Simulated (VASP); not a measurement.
# CoPdO₂: spin-polarised run without U

CoPdO₂, R-3m (no. 166), 8 atoms in the cell. PBE; PAW potentials Pd, Co, O (PBE set).

Form of DFT+U: none; U: none; Moments started: antiparallel.

## Input

INCAR:
```
PREC = Accurate
ENCUT = 520
EDIFF = 1E-6
NELM = 200
ALGO = Normal
ISMEAR = 0
SIGMA = 0.05
LREAL = False
LASPH = True
LMAXMIX = 4
LORBIT = 11
LWAVE = False
LCHARG = False
GGA = PE
ISPIN = 2
MAGMOM = 0 0 3 -3 0 0 0 0
ISIF = 2
AMIX = 0.2
BMIX = 1E-4
AMIX_MAG = 0.8
BMIX_MAG = 1E-4
```

KPOINTS:
```
k-points
0
Gamma
  8 5 8
```

POSCAR:
```
CoPdO2
1.0
   -2.8633798148      0.0000000000      0.0000000000
    0.0000000000     -4.9595193204      0.0000000000
    1.4316899074      0.8265865534      5.9577715763
Pd Co O
2 2 4
Direct
    0.5000000000      0.5000000000      0.0000000000
    0.0000000000      0.0000000000      0.0000000000
    0.2500000000      0.7500000000      0.5000000000
    0.7500000000      0.2500000000      0.5000000000
    0.6687140000      0.5562380000      0.3374280000
    0.1687140000      0.0562380000      0.3374280000
    0.8312860000      0.9437620000      0.6625720000
    0.3312860000      0.4437620000      0.6625720000
```

Commands:
```
cat potpaw_PBE.64/Pd/POTCAR potpaw_PBE.64/Co/POTCAR potpaw_PBE.64/O/POTCAR > POTCAR
mpirun -np 4 vasp_std > vasp.out
```

## Result

- Gap (eV): 0.00
- Largest site moment (muB): 0.00

The moments started antiparallel.

Limits: The cell is the same for all forms and was relaxed for none; one set of starting moments was run, so another spin state or magnetic order may lie lower.

VASP 6.6.1 took 115 s on 4 cores (Intel Xeon 6975P-C (Granite Rapids)), a shared host.
